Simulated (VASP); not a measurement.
# KP2Rh2 (I4/mmm) in VASP: single point with PBEsol

Aim: the single point of KP2Rh2 with PBEsol.

Everything below comes from runs of VASP 6.6.1. Logs are shortened: lines on timing, memory, paths and dates and some standing lists are left out, and cuts for length are marked.

### Step 1. The cell of the first run

It takes space group I4/mmm (No. 139, tetragonal). The conventional cell has a = 3.908 Å, b = 3.908 Å, c = 13.066 Å, α = 90.00°, β = 90.00°, γ = 90.00°. Within 4.4 Å of K (site symmetry 4/mmm) lie 8 P at 3.31 Å and 8 Rh at 3.81 Å and 4 K at 3.91 Å. Rh (site symmetry -4m2) has 4 P at 2.43 Å and 4 Rh at 2.76 Å within 3.2 Å. P (site symmetry 4mm) has 4 Rh at 2.43 Å and 4 K at 3.31 Å within 3.4 Å.

### Step 2. Single point, PBEsol

INCAR

```
SYSTEM = KP2Rh2
PREC = Accurate ; ENCUT = 520
EDIFF = 1E-7 ; ISMEAR = -1
SIGMA = 0.1 ; LREAL = .False.
LASPH = .True. ; NELM = 80
ALGO = Normal ; ISIF = 2
LWAVE = .False. ; LCHARG = .False.
GGA = PS ; NBANDS = 32
```

KPOINTS

```
Automatic mesh
0
Gamma
  9 9 9
  0 0 0
```

POSCAR

```
KP2Rh2
1.0
    0.0000000000      3.9079890000      0.0000000000
    3.9079890000      0.0000000000      0.0000000000
    1.9539940000      1.9539940000     -6.5331020000
K Rh P
1 2 2
Direct
    0.0000000000      0.0000000000      0.0000000000
    0.7500000000      0.2500000000      0.5000000000
    0.2500000000      0.7500000000      0.5000000000
    0.3600000000      0.3600000000      0.2800000000
    0.6400000000      0.6400000000      0.7200000000
```

Potentials or basis: VASP PAW PBE potentials, release 64 (K_sv, Rh_pv, P).

Command:

```bash
> cat potpaw_PBE.64/K_sv/POTCAR potpaw_PBE.64/Rh_pv/POTCAR potpaw_PBE.64/P/POTCAR > POTCAR
> mpirun -np 1 vasp_std > vasp.out
```

OUTCAR:

```text
SYSTEM = KP2Rh2
   PREC = Accurate
   ENCUT = 520
   EDIFF = 1E-7
   ISMEAR = -1
   LREAL = .False.
   LASPH = .True.
   NELM = 80
   ISIF = 2
   GGA = PS

 ion  position               nearest neighbor table
   1  0.000  0.000  0.000-   4 3.31   5 3.31   5 3.31   5 3.31   4 3.31   4 3.31   5 3.31   4 3.31

   2  0.750  0.250  0.500-   4 2.43   5 2.43   4 2.43   5 2.43   3 2.76   3 2.76   3 2.76   3 2.76

   3  0.250  0.750  0.500-   4 2.43   5 2.43   4 2.43   5 2.43   2 2.76   2 2.76   2 2.76   2 2.76

   4  0.360  0.360  0.280-   2 2.43   3 2.43   3 2.43   2 2.43   1 3.31   1 3.31   1 3.31   1 3.31

   5  0.640  0.640  0.720-   2 2.43   3 2.43   3 2.43   2 2.43   1 3.31   1 3.31   1 3.31   1 3.31

  LATTYP: Found a body centered tetragonal cell.
 ALAT       =     3.9079890000
 C/A-ratio  =     3.3434597692

  Lattice vectors:

 A1 = (  -1.9539940000,   1.9539950000,   6.5331020000)
 A2 = (   1.9539950000,  -1.9539940000,   6.5331020000)
 A3 = (   1.9539940000,   1.9539940000,  -6.5331020000)

Analysis of symmetry for initial positions (statically):
=====================================================================
 Subroutine PRICEL returns:
 Original cell was already a primitive cell.

 Routine SETGRP: Setting up the symmetry group for a
 body centered tetragonal supercell.

 Subroutine GETGRP returns: Found 16 space group operations
 (whereof 16 operations were pure point group operations)
 out of a pool of 16 trial point group operations.

The static configuration has the point symmetry D_4h.

Analysis of symmetry for dynamics (positions and initial velocities):
=====================================================================
 Subroutine PRICEL returns:
 Original cell was already a primitive cell.

 Routine SETGRP: Setting up the symmetry group for a
 body centered tetragonal supercell.

 Subroutine GETGRP returns: Found 16 space group operations
 (whereof 16 operations were pure point group operations)
 out of a pool of 16 trial point group operations.

The dynamic configuration has the point symmetry D_4h.

 Subroutine INISYM returns: Found 16 space group operations
 (whereof 16 operations are pure point group operations),
 and found     1 'primitive' translations

----------------------------------------------------------------------------------------

                                     Primitive cell

  volume of cell :      99.7760

  direct lattice vectors                    reciprocal lattice vectors
     0.000000000  3.907989000  0.000000000     0.000000000  0.255886084  0.076533303
     3.907989000  0.000000000  0.000000000     0.255886084  0.000000000  0.076533303
     1.953994000  1.953994000 -6.533102000     0.000000000  0.000000000 -0.153066644

  length of vectors
     3.907989000  3.907989000  7.093490456     0.267086192  0.267086192  0.153066644

  position of ions in fractional coordinates (direct lattice)
     0.000000000  0.000000000  0.000000000
     0.750000000  0.250000000  0.500000000
     0.250000000  0.750000000  0.500000000
     0.360000000  0.360000000  0.280000000
     0.640000000  0.640000000  0.720000000

  ion indices of the primitive-cell ions
   primitive index   ion index
                 1           1
                 2           2
                 3           3
                 4           4
                 5           5

----------------------------------------------------------------------------------------

 KPOINTS: Automatic mesh

Automatic generation of k-mesh.
 Grid dimensions read from file:
 generate k-points for:    9    9    9

 Generating k-lattice:

  Cartesian coordinates                     Fractional coordinates (reciprocal lattice)
     0.000000000  0.028431787  0.008503700     0.111111111  0.000000000  0.000000000
     0.028431787  0.000000000  0.008503700     0.000000000  0.111111111  0.000000000
     0.000000000  0.000000000 -0.017007405     0.000000000  0.000000000  0.111111111

  Length of vectors
     0.029676244  0.029676244  0.017007405

  Shift w.r.t. Gamma in fractional coordinates (k-lattice)
     0.000000000  0.000000000  0.000000000

 Subroutine IBZKPT returns following result:
 ===========================================

 Found     75 irreducible k-points:

 Following reciprocal coordinates:
            Coordinates               Weight
  0.000000  0.000000  0.000000      1.000000
  0.111111  0.000000  0.000000      8.000000
  0.222222  0.000000  0.000000      8.000000
  0.333333  0.000000  0.000000      8.000000
  0.444444  0.000000  0.000000      8.000000
  0.111111  0.111111  0.000000      8.000000
[... 16 lines left out ...]
 -0.333333  0.333333  0.000000      4.000000
  0.444444  0.444444  0.000000      8.000000
 [... further k-points ...]
   k-points           NKPTS =     75   k-points in BZ     NKDIM =     75   number of bands    NBANDS=     32
   number of dos      NEDOS =    301   number of ions     NIONS =      5
   total plane-waves  NPLWV =  48600
   dimension x,y,z NGX =    30 NGY =   30 NGZ =   54
   dimension x,y,z NGXF=    60 NGYF=   60 NGZF=  108
   ions per type =               1   2   2
   NGX,Y,Z   is equivalent  to a cutoff of  12.76, 12.76, 12.66 a.u.
   NGXF,Y,Z  is equivalent  to a cutoff of  25.52, 25.52, 25.31 a.u.
 SYSTEM =  KP2Rh2
   PREC   = accura    normal or accurate (medium, high low for compatibility)
   ISTART =      0    job   : 0-new  1-cont  2-samecut
   ICHARG =      2    charge: 1-file 2-atom 10-const
   ISPIN  =      1    spin polarized calculation?
   LNONCOLLINEAR =      F non collinear calculations
   LSORBIT =      F    spin-orbit coupling
   LASPH  =      T    aspherical Exc in radial PAW
   ENCUT  =  520.0 eV  38.22 Ry    6.18 a.u.   7.27  7.27 13.19*2*pi/ulx,y,z
   NELM   =     80;   NELMIN=  2; NELMDL= -5     # of ELM steps
   EDIFF  = 0.1E-06   stopping-criterion for ELM
   LREAL  =      F    real-space projection
   EDIFFG = 0.1E-05   stopping-criterion for IOM
   NSW    =      0    number of steps for IOM
   IBRION =     -1    ionic relax: 0-MD 1-quasi-New 2-CG
   NFREE  =      0    steps in history (QN), initial steepest desc. (CG)
   ISIF   =      2    stress and relaxation
   ISYM   =      2    0-nonsym 1-usesym 2-fastsym
   POTIM  = 0.5000    time-step for ionic-motion
   TEBEG  =    0.0;   TEEND  =   0.0 temperature during run
   PSTRESS=    0.0 pullay stress
   NELECT =      49.0000    total number of electrons
   NUPDOWN=      -1.0000    fix difference up-down
   EMIN   =  10.00;   EMAX   =-10.00  energy-range for DOS
   EFERMI =   0.00;   METHOD = LEGACY
   ISMEAR =    -1;   SIGMA  =   0.10  broadening in eV -4-tet -1-fermi 0-gaus
   EFERMI_NEDOS =   21; number of points for ismear=-14 and -15
   IALGO  =     38    algorithm
   IMIX   =      4    mixing-type and parameters
     AMIX     =   0.40;   BMIX     =  1.00
     AMIX_MAG =   1.60;   BMIX_MAG =  1.00
  volume/ion in A,a.u.               =      19.96       134.66
  Fermi-wavevector in a.u.,A,eV,Ry     =   1.291610  2.440789 22.698016  1.668257
  Thomas-Fermi vector in A             =   2.423370
   LORBIT       =      0    0 simple, 1 ext, 2 COOP (PROOUT), +10 PAW based schemes
   GGA     = PS    functional components
   LHFCALC =     F    Hartree Fock is set to
   AEXX    =    0.0000 exact exchange contribution
   IVDW    =     0    specifies the selected vdW correction
   LEPSILON=     F    determine dielectric tensor
   LRPA    =     F    only Hartree local field effects (RPA)
 non-spin polarized calculation
  energy-cutoff  :      520.00
  volume of cell :       99.78
 maximum number of plane-waves:      2702
 NGX is ok and might be reduce to    30
   NGX = 15   NGY = 15   NGZ = 27

 number of electron      48.9999995 magnetization

 Free energy of the ion-electron system (eV)
  ---------------------------------------------------
  ext. energy  EPLUGINS =         0.00000000
  ---------------------------------------------------
  free energy    TOTEN  =       -32.27440962 eV

  energy without entropy =      -32.22449714  energy(sigma->0) =      -32.24945338

 E-fermi :   5.9735     XC(G=0): -10.4998

 val. band max:        5.8747160664   @ k =  -0.1111   0.0000   0.4444
 cond. band min:       5.9854043145   @ k =   0.3333   0.3333   0.0000
 fundamental gap:      0.1106882481
 Fermi energy:         5.9735232629

 k-point     1 :       0.0000    0.0000    0.0000
  band No.  band energies     occupation
      1     -41.0155      2.00000
      2     -41.0155      2.00000
      3     -40.7917      2.00000
      4     -40.7439      2.00000
      5     -40.7439      2.00000
      6     -40.7265      2.00000
[... 24 lines left out ...]
     31      11.5573      0.00000
     32      11.8383      0.00000

 k-point     2 :       0.1111    0.0000    0.0000
  band No.  band energies     occupation
      1     -41.0081      2.00000
      2     -41.0074      2.00000
      3     -40.7897      2.00000
      4     -40.7529      2.00000
      5     -40.7522      2.00000
      6     -40.7284      2.00000
[... 24 lines left out ...]
     31      11.5159      0.00000
     32      11.8919      0.00000

 k-point     3 :       0.2222    0.0000    0.0000
  band No.  band energies     occupation
      1     -40.9866      2.00000
      2     -40.9841      2.00000
      3     -40.7839      2.00000
      4     -40.7787      2.00000
      5     -40.7760      2.00000
      6     -40.7338      2.00000
[... 24 lines left out ...]
     31      11.3857      0.00000
     32      11.5075      0.00000

 k-point     4 :       0.3333    0.0000    0.0000
  band No.  band energies     occupation
      1     -40.9529      2.00000
      2     -40.9483      2.00000
      3     -40.8172      2.00000
      4     -40.8125      2.00000
      5     -40.7750      2.00000
      6     -40.7423      2.00000
[... 654 lines left out ...]
     31      11.6641      0.00000
     32      11.9352      0.00000

 k-point    23 :      -0.3333    0.3333    0.0000
  band No.  band energies     occupation
      1     -41.0437      2.00000
      2     -40.9768      2.00000
      3     -40.7925      2.00000
      4     -40.7664      2.00000
      5     -40.7502      2.00000
      6     -40.7236      2.00000
[... 24 lines left out ...]
     31      11.5242      0.00000
     32      12.0108      0.00000

 k-point    24 :       0.4444    0.4444    0.0000
  band No.  band energies     occupation
      1     -41.0519      2.00000
      2     -41.0439      2.00000
      3     -40.7590      2.00000
      4     -40.7570      2.00000
      5     -40.7261      2.00000
      6     -40.7177      2.00000
[... 24 lines left out ...]
     31      11.7839      0.00000
     32      11.9748      0.00000

 [... further k-points ...]

------------------------ aborting loop because EDIFF is reached ----------------------------------------

  FORCE on cell =-STRESS in cart. coord.  units (eV):
  Direction    XX          YY          ZZ          XY          YZ          ZX
  --------------------------------------------------------------------------------------
  -------------------------------------------------------------------------------------
  Total       -4.6152654     -4.6152654     -7.0715027     -0.0000000     -0.0000005     -0.0000005
  in kB      -74.1107419    -74.1107419   -113.5523671     -0.0000000     -0.0000087     -0.0000087
  external PRESSURE =     -87.2579503 kB  Pullay stress =       0.0000000 kB

 VOLUME and BASIS-vectors are now :
 -----------------------------------------------------------------------------
  energy-cutoff  :      520.00
  volume of cell :       99.78
      direct lattice vectors                 reciprocal lattice vectors
     0.000000000  3.907989000  0.000000000     0.000000000  0.255886084  0.076533303
     3.907989000  0.000000000  0.000000000     0.255886084  0.000000000  0.076533303
     1.953994000  1.953994000 -6.533102000     0.000000000  0.000000000 -0.153066644

 POSITION                                       TOTAL-FORCE (eV/Angst)
 -----------------------------------------------------------------------------------
      0.00000      0.00000      0.00000        -0.000000      0.000000      0.000000
      1.95399      3.90799     -3.26655         0.000000      0.000000     -0.000000
      3.90799      1.95399     -3.26655        -0.000000     -0.000000      0.000000
      1.95399      1.95399     -1.82927        -0.000000     -0.000000     -2.594115
      3.90799      3.90799     -4.70383         0.000000      0.000000      2.594115
 -----------------------------------------------------------------------------------
    total drift:                                0.000000     -0.000000     -0.000000

  FREE ENERGIE OF THE ION-ELECTRON SYSTEM (eV)
  ---------------------------------------------------
  free  energy   TOTEN  =       -32.2744096196 eV

  energy  without entropy=      -32.2244971389  energy(sigma->0) =      -32.24945338
```

Run time: 4.2 min. Hardware: 1 thread of Intel Xeon Platinum 8259CL at 2.50GHz (Skylake/Cascade Lake), shared host; peak memory 0.35 GiB.

What came out:

```
Free energy            : -32.2744 eV
Pressure               : -8.7 GPa
Largest force          : 2.594 eV/Å
Band gap on the k mesh : zero (an odd number of electrons rules out a gap without spin polarisation)
```

Forces on the atoms (eV/Å):
```
K    0.000  0.000  0.000
Rh   0.000  0.000  0.000
Rh   0.000  0.000  0.000
P    0.000  0.000 -2.594
P    0.000  0.000  2.594
```

Stress tensor (GPa, compression positive):
```
 -7.41   0.00   0.00
  0.00  -7.41   0.00
  0.00   0.00 -11.36
```

Caveat: the cell stands under tension; the PAW data sets were made with another functional, which shifts forces and pressure a little.
